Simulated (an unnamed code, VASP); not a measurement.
# CdS (Hawleyite) in two plane-wave programs

Aim: how closely do two programs agree when they are given the same cell, functional and k mesh? The cell is taken from a series of runs on this material, whose earlier steps may have relaxed, scaled, displaced or heated it; both programs get it as it stands.

Main program and level: unnamed code; plane waves, with VASP 6.6.1 beside it; HSE06, spin-orbit coupling.

### Step 1. The starting structure

It takes space group F-43m (No. 216, cubic). Conventional cell: a = 5.916 Å, b = 5.916 Å, c = 5.916 Å, α = 90.00°, β = 90.00°, γ = 90.00°. Nearest to Cd lie 4 S at 2.56 Å. Nearest to S lie 4 Cd at 2.56 Å. Farther neighbours and most contacts between anions are not listed.

As a file:

```cif
data_structure
_symmetry_space_group_name_H-M 'P 1'
_symmetry_Int_Tables_number 1
_cell_length_a 4.1835
_cell_length_b 4.1835
_cell_length_c 4.1835
_cell_angle_alpha 60.000
_cell_angle_beta 60.000
_cell_angle_gamma 60.000
_cell_volume 51.77
loop_
_atom_site_label
_atom_site_type_symbol
_atom_site_fract_x
_atom_site_fract_y
_atom_site_fract_z
_atom_site_occupancy
Cd1 Cd 0.00000 0.00000 0.00000 1
S2 S 0.25000 0.25000 0.25000 1
```

### Step 2. The unnamed code: single point, HSE06, spin-orbit coupling

The unnamed code runs on its fully relativistic PAW (standard-fr) files.

A single point takes one fixed geometry, so differences don't come from the geometry; what else differs is listed under the comparison.

input.yaml reads:

```yaml
crystal:
  lattice:
    - [0.0, 2.9582, 2.9582]
    - [2.9582, 0.0, 2.9582]
    - [2.9582, 2.9582, 0.0]
  atoms:
    - { symbol: Cd, position: [0.0, 0.0, 0.0] }
    - { symbol: S, position: [0.25, 0.25, 0.25] }
kpoints:
  mp_grid: { grid: [4, 4, 4] }
  band_path:
    path:
      - [0.0, 0.0, 0.0]
      - [-0.5, -0.5, 0.0]
      - [-0.375, -0.375, 0.25]
      - [-0.375, 0.0, 0.375]
      - [0.0, 0.0, 0.5]
      - [-0.5, -0.25, 0.25]
    npoints: 1
hamiltonian:
  xc: hse06
  pseudopotentials: { kind: paw_fr }
scf:
  occupations: { method: gaussian, width: 0.02 }
  n_extra_bands: 9
output:
  eigenvalues: true
  populations: true
magnetization:
  noncollinear: true
  spin_orbit: true
```

The run is started by

```console
$ dft run input.yaml --threads 8 --pin off --max-ram 16384MiB --backend cpu --events-out ev --progress --plain --runs-dir out
```

Numbers of over 12 decimals in the logs are rounded to 6 here.

Log:

```text
scf.n_extra_bands = 9 over 26 filled bands (N_el = 26.0): the run solves 35 bands
Engine: dft, aarch64-unknown-linux-gnu
Pseudopotentials: kind: paw_fr
Pseudopotential: Cd, paw_fr, valence charge 20, recommended cutoff 420 eV (normal), Cd.paw#standard-fr
Pseudopotential: S, paw_fr, valence charge 6, recommended cutoff 420 eV (normal), S.paw#standard-fr
Functional definition: HSE06
  parameter a = 0.25
  parameter omega = 0.11/bohr
  exchange = pbe_x - a*pbe_x_sr(omega) + a*exact_x_sr(omega)
  correlation = pbe_c
non-collinear run that drives no moment, with spin-orbit: no starting moment large enough to seed its density (crystal.atoms[].spin), no starting occupations that ask for one, no magnetisation constraint and no magnetic field, so the semilocal B_xc is pinned to zero
Crystal: 2 atoms, lattice volume = 51.774 Å³
Basis set: ecut = 420 eV, 965 PW (Γ)
Bands: 35, of which v1, the nominal top of the filled ones, is band 26 counted from 1 (25 counted from 0)
Symmetry: 24 space group operations + 24 with time reversal
Magnetic group: BNS 216.75 (UNI 1577), of the structure as read, at distance tolerance 3.7e-5 Å
k-points: 8 of 64 (time reversal used)
Projection manifold: j_resolved (fully-relativistic pseudo-atomic orbitals)
Non-local potential: Cd, projectors of the file, l = 0: 3, l = 1: 4, l = 2: 4, l = 3: 2
Non-local potential: S, projectors of the file, l = 0: 2, l = 1: 4, l = 2: 4
PAW form: soft (Blöchl's): semilocal exchange-correlation on the pseudo side does not see the compensation charge
PAW frozen core: Cd, regenerated for the run's functional, and the local potential with it (the file was generated under x = pbe(κ = 0.804, μ = 0.219515), c = pbe(β = 0.066725))
PAW frozen core: S, regenerated for the run's functional, and the local potential with it (the file was generated under x = pbe(κ = 0.804, μ = 0.219515), c = pbe(β = 0.066725))
PAW one-centre angular grid: Cd, 590 points (default); XC on 96 Gauss nodes
PAW one-centre angular grid: S, 110 points (default); XC on 64 Gauss nodes
Initial density: superposition of atomic densities (chi_scale 0.1, normalization cell, long waves kept (reshape's long-wave potential 0.00 eV rms))
Initial wavefunctions: pseudopotential atomic-orbital guess
Functional: x = pbe(κ = 0.804, μ = 0.219515), c = pbe(β = 0.066725), warm-up for x = pbe(κ = 0.804, μ = 0.219515) + 0.25 (exact − pbe) at short range (hse, ω = 0.207870 Å⁻¹), c = pbe(β = 0.066725); HSE06 as pw.x's `hse` composes it (authors' and Libxc's form: `xc: wpbeh`)
SCF iter   1: F=—  HF=-9160.539777 eV  |F-HF|=—  |Δ(HF+E_count)|=         —  Δρ=2.86e-2  dr2=3.70e-1  dr2_m=0.00e0 (ungated)  ethr=1.00e-1  |M|=0.00e0 ∫|m|=0.00e0 μB  |m|>n=0.0e0 m-floor=0.0e0 τ_xc=0.0e0  β_m=0.30  ⟨swp⟩=6.0  Hψ=954  notcnv=0
preconditioner: auto → none  [insulator: Δε(μ)=1.240 eV  Ē_g=12.840 eV  σ=0.020 eV  W_gap=1.00  n_scr=14 (ndim 8)  ℏωp=21.9 eV  f_vac=0.089  D(μ)=0.00/eV (n_scr^D=0)]
SCF iter   2: F=—  HF=-9160.493134 eV  |F-HF|=—  |Δ(HF+E_count)|=   4.66e-2  Δρ=1.64e-2  dr2=9.26e-2  dr2_m=0.00e0 (ungated)  ethr=1.42e-3  |M|=0.00e0 ∫|m|=0.00e0 μB  |m|>n=0.0e0 m-floor=0.0e0 τ_xc=0.0e0  β_m=0.43  ⟨swp⟩=4.0  Hψ=743  notcnv=0  defer=4
SCF iter   3: F=—  HF=-9160.487092 eV  |F-HF|=—  |Δ(HF+E_count)|=   6.04e-3  Δρ=5.96e-3  dr2=9.72e-3  dr2_m=0.00e0 (ungated)  ethr=3.56e-4  |M|=0.00e0 ∫|m|=0.00e0 μB  |m|>n=0.0e0 m-floor=0.0e0 τ_xc=0.0e0  β_m=0.56  ⟨swp⟩=3.8  Hψ=583  notcnv=0  defer=2
iter 4 solved again at ethr=1.40e-6 eV; its pass at ethr=3.74e-5 eV (dr2=3.64e-4 eV) is discarded
SCF iter   4: F=—  HF=-9160.488964 eV  |F-HF|=—  |Δ(HF+E_count)|=   1.87e-3  Δρ=9.22e-4  dr2=3.62e-4  dr2_m=0.00e0 (ungated)  ethr=1.40e-6  |M|=0.00e0 ∫|m|=0.00e0 μB  |m|>n=0.0e0 m-floor=0.0e0 τ_xc=0.0e0  β_m=0.50  ⟨swp⟩=3.6  Hψ=1263  notcnv=0  defer=5
SCF iter   5: F=-9160.488902 eV  HF=-9160.488902 eV  |F-HF|=4.79e-8  |Δ(HF+E_count)|=   6.17e-5  Δρ=4.30e-4  dr2=5.08e-5  dr2_m=0.00e0 (ungated)  ethr=1.39e-6  |M|=0.00e0 ∫|m|=0.00e0 μB  |m|>n=0.0e0 m-floor=0.0e0 τ_xc=0.0e0  ⟨swp⟩=3.6  Hψ=542  notcnv=0  defer=5
SCF 1 stopped early in 5 iterations: F = -9160.488902 eV  dr2 = 5.08e-5
  greatest PAW one-centre occupation: 1.000 electrons in one spin orbital (limit 2), on the Cd atom at site 0 (counted from 0), in its partial waves of l = 0
Projection manifold: j_resolved (fully-relativistic pseudo-atomic orbitals)
Initial density: handed on by an earlier stage of this run
Initial wavefunctions: those handed on with the density
Functional: x = pbe(κ = 0.804, μ = 0.219515) + 0.25 (exact − pbe) at short range (hse, ω = 0.207870 Å⁻¹), c = pbe(β = 0.066725); HSE06 as pw.x's `hse` composes it (authors' and Libxc's form: `xc: wpbeh`)
Exchange kernel: α = 0.2500, screened, ω = 0.2079 Å⁻¹, Wigner–Seitz truncation, v(0) = 1032.5181 eV·Å³, q-mesh 4×4×4, nearest image of the exchange supercell L = 16.73 Å, pair-density grid 18×18×18, without the augmentation charges, whose exchange is taken in its separable form by FFT convolution over the k-point mesh (sized by the pseudopotential files, 24×24×24 at the most), smooth part of the exact exchange by density-matrix convolution
Frozen-core exchange: fock
SCF iter   1: F=—  HF=-9161.238800 eV  |F-HF|=—  |Δ(HF+E_count)|=         —  Δρ=6.36e-3  dr2=1.60e-2  dr2_m=0.00e0 (ungated)  ethr=1.96e-6  |M|=0.00e0 ∫|m|=0.00e0 μB  |m|>n=0.0e0 m-floor=0.0e0 τ_xc=0.0e0  β_m=0.30  ⟨swp⟩=6.8  Hψ=1299  notcnv=0
preconditioner: auto → none  [insulator: Δε(μ)=1.999 eV  Ē_g=14.648 eV  σ=0.020 eV  W_gap=1.00  n_scr=14 (ndim 8)  ℏωp=21.9 eV  f_vac=0.140  D(μ)=0.00/eV (n_scr^D=0)]
SCF iter   2: F=—  HF=-9161.234679 eV  |F-HF|=—  |Δ(HF+E_count)|=   4.12e-3  Δρ=2.09e-3  dr2=2.07e-3  dr2_m=0.00e0 (ungated)  ethr=1.96e-6  |M|=0.00e0 ∫|m|=0.00e0 μB  |m|>n=0.0e0 m-floor=0.0e0 τ_xc=0.0e0  β_m=0.43  ⟨swp⟩=4.0  Hψ=869  notcnv=0
SCF iter   3: F=—  HF=-9161.241457 eV  |F-HF|=—  |Δ(HF+E_count)|=   6.78e-3  Δρ=1.36e-3  dr2=6.44e-4  dr2_m=0.00e0 (ungated)  ethr=1.96e-6  |M|=0.00e0 ∫|m|=0.00e0 μB  |m|>n=0.0e0 m-floor=0.0e0 τ_xc=0.0e0  β_m=0.43  ⟨swp⟩=4.1  Hψ=829  notcnv=0
SCF iter   4: F=—  HF=-9161.241336 eV  |F-HF|=—  |Δ(HF+E_count)|=   1.21e-4  Δρ=4.28e-4  dr2=6.62e-5  dr2_m=0.00e0 (ungated)  ethr=1.96e-6  |M|=0.00e0 ∫|m|=0.00e0 μB  |m|>n=0.0e0 m-floor=0.0e0 τ_xc=0.0e0  β_m=0.54  ⟨swp⟩=2.0  Hψ=489  notcnv=0
SCF iter   5: F=-9161.241432 eV  HF=-9161.241435 eV  |F-HF|=2.63e-6  |Δ(HF+E_count)|=   9.92e-5  Δρ=9.24e-5  dr2=6.78e-6  dr2_m=0.00e0 (ungated)  ethr=2.01e-7  |M|=0.00e0 ∫|m|=0.00e0 μB  |m|>n=0.0e0 m-floor=0.0e0 τ_xc=0.0e0  ⟨swp⟩=3.4  Hψ=565  notcnv=0  defer=2
SCF 2 stopped early in 5 iterations: F = -9161.241432 eV  dr2 = 6.78e-6
hybrid outer 1: dexx = +7.888e-3 eV, tail = 3.22e-5 eV
Projection manifold: j_resolved (fully-relativistic pseudo-atomic orbitals)
Exchange kernel: α = 0.2500, screened, ω = 0.2079 Å⁻¹, Wigner–Seitz truncation, v(0) = 1032.5181 eV·Å³, q-mesh 4×4×4, nearest image of the exchange supercell L = 16.73 Å, pair-density grid 18×18×18, without the augmentation charges, whose exchange is taken in its separable form by FFT convolution over the k-point mesh (sized by the pseudopotential files, 24×24×24 at the most), smooth part of the exact exchange by density-matrix convolution
Frozen-core exchange: fock
SCF iter   1: F=—  HF=-9161.241476 eV  |F-HF|=—  |Δ(HF+E_count)|=         —  Δρ=3.89e-5  dr2=4.11e-7  dr2_m=0.00e0 (ungated)  ethr=6.19e-7  |M|=0.00e0 ∫|m|=0.00e0 μB  |m|>n=0.0e0 m-floor=0.0e0 τ_xc=0.0e0  β_m=0.30  ⟨swp⟩=6.4  Hψ=710  notcnv=0
preconditioner: auto → none  [insulator: Δε(μ)=2.047 eV  Ē_g=14.594 eV  σ=0.020 eV  W_gap=1.00  n_scr=14 (ndim 8)  ℏωp=21.9 eV  f_vac=0.150  D(μ)=0.00/eV (n_scr^D=0)]
SCF iter   2: F=—  HF=-9161.241476 eV  |F-HF|=—  |Δ(HF+E_count)|=   2.77e-8  Δρ=2.32e-5  dr2=1.28e-7  dr2_m=0.00e0 (ungated)  ethr=1.51e-9  |M|=0.00e0 ∫|m|=0.00e0 μB  |m|>n=0.0e0 m-floor=0.0e0 τ_xc=0.0e0  β_m=0.60  ⟨swp⟩=3.5  Hψ=682  notcnv=0
SCF iter   3: F=-9161.241476 eV  HF=-9161.241476 eV  |F-HF|=3.17e-8  |Δ(HF+E_count)|=   1.45e-8  Δρ=9.91e-6  dr2=5.76e-8  dr2_m=0.00e0 (ungated)  ethr=4.21e-10  |M|=0.00e0 ∫|m|=0.00e0 μB  |m|>n=0.0e0 m-floor=0.0e0 τ_xc=0.0e0  ⟨swp⟩=3.0  Hψ=633  notcnv=0
SCF 3 converged in 3 iterations: F = -9161.241476 eV  dr2 = 5.76e-8
hybrid outer 2: dexx = +2.614e-7 eV, tail = 1.46e-7 eV, Δε = 4.40e-3 eV (about 3.88e-4 eV left of the loop's levels)
NSCF: frozen V_eff on 6 k-points
hybrid SCF converged: 2 outer / 8 inner (+5 warm-up), last move |dexx| = 2.61e-7 eV, tail = 1.46e-7 eV
Magnetization: |M| = 0.0000 μB,  M = (+0.0000, +0.0000, +0.0000) μB
Absolute magnetization: 0.0000 μB (∫|m|)
  site 0: m = (+0.0000, +0.0000, +0.0000) μB, |m| = 0.0000 μB  (R = 1.06 Å)
  site 1: m = (+0.0000, +0.0000, +0.0000) μB, |m| = 0.0000 μB  (R = 1.06 Å)
Free energy (F): -9161.241476 eV
Frozen-core exchange: fock
Harris-Foulkes:  -9161.241476 eV  (|F-HF|=3.17e-8)
Internal energy: -9161.241476 eV  (E = F + TS)
E sigma→0 (E₀):  -9161.241476 eV
Fermi energy:    6.741385 eV
--- Per-component energies (eV) ---
  E_band       = -583.346452
  E_kinetic    = 611.980010
  E_local      = -4078.039806  (includes V_loc(G=0)·N_el)
  E_nonlocal   = 60.985614
  E_hartree    = 1872.132329
  E_xc         = -218.668184
  E_vxc        = -245.236127  (∫ρ·V_xc dr)
  E_exx        = -99.563984  (= α·E_x^exact, valence–valence)
  E_paw        = -4642.530908  (= ΣΔE_a)
  E_vpaw       = -478.184128  (= ΣTr[D̂ρ^β])
  E_aug_tail   = 0.000016  (compensation charges beyond the density's cutoff)
  E_ewald      = -2666.850774
  E_core_change = -0.685789  (= ΣΔE_core)
  E_smearing   = -0.000000  (= −TS)
  E_closure    = -0.000000  (closes the sum)
  Σ components = -9161.241476   (vs F -9161.241476, Δ=-1.82e-12)
--- Band table (eV; the first three rows and the last of 8) ---
  k-point 0: bands = [... 22 lower, 5.7184, 5.7184, 5.7184, 5.7184, 7.7643, 7.7643, 13.1128, 13.1128, ... 5 higher]
  k-point 1: bands = [... 22 lower, 5.2798, 5.2798, 5.3177, 5.3461, 9.4432, 9.4432, 13.0395, 13.0395, ... 5 higher]
  k-point 2: bands = [... 22 lower, 4.9252, 4.9252, 4.9831, 4.9831, 9.7302, 9.7302, 13.7377, 13.7377, ... 5 higher]
  k-point 7: bands = [... 22 lower, 3.4437, 3.4817, 3.4983, 3.5346, 12.0947, 12.1164, 12.2468, 12.2819, ... 5 higher]
--- Löwdin populations: 2 sites ---
  site symbol       q [e]
     0     Cd     18.6857
     1      S      7.1340
  spilling = 0.006936 (of n_electrons = 26.000000)
```

It took 19 s on 8 threads of Arm Neoverse V2, shared host; peak memory 1.2 GiB.

(Continued in part 2 of 2.)

[Lines on the potential files, build, host, timing and source positions are cut from VASP's logs without a mark.]

[Logs are printed without paths, hosts, clocks, repeated set-up lines and the standing remarks that a program may print on its own settings, such as how far it seeks lower states.]

[Hosts, paths, dates, database ids (printed as entryN), source tags and the programs' standing remarks are cut or masked in the printed files.]

[VASP runs that did not converge can be left out without a line of their own.]
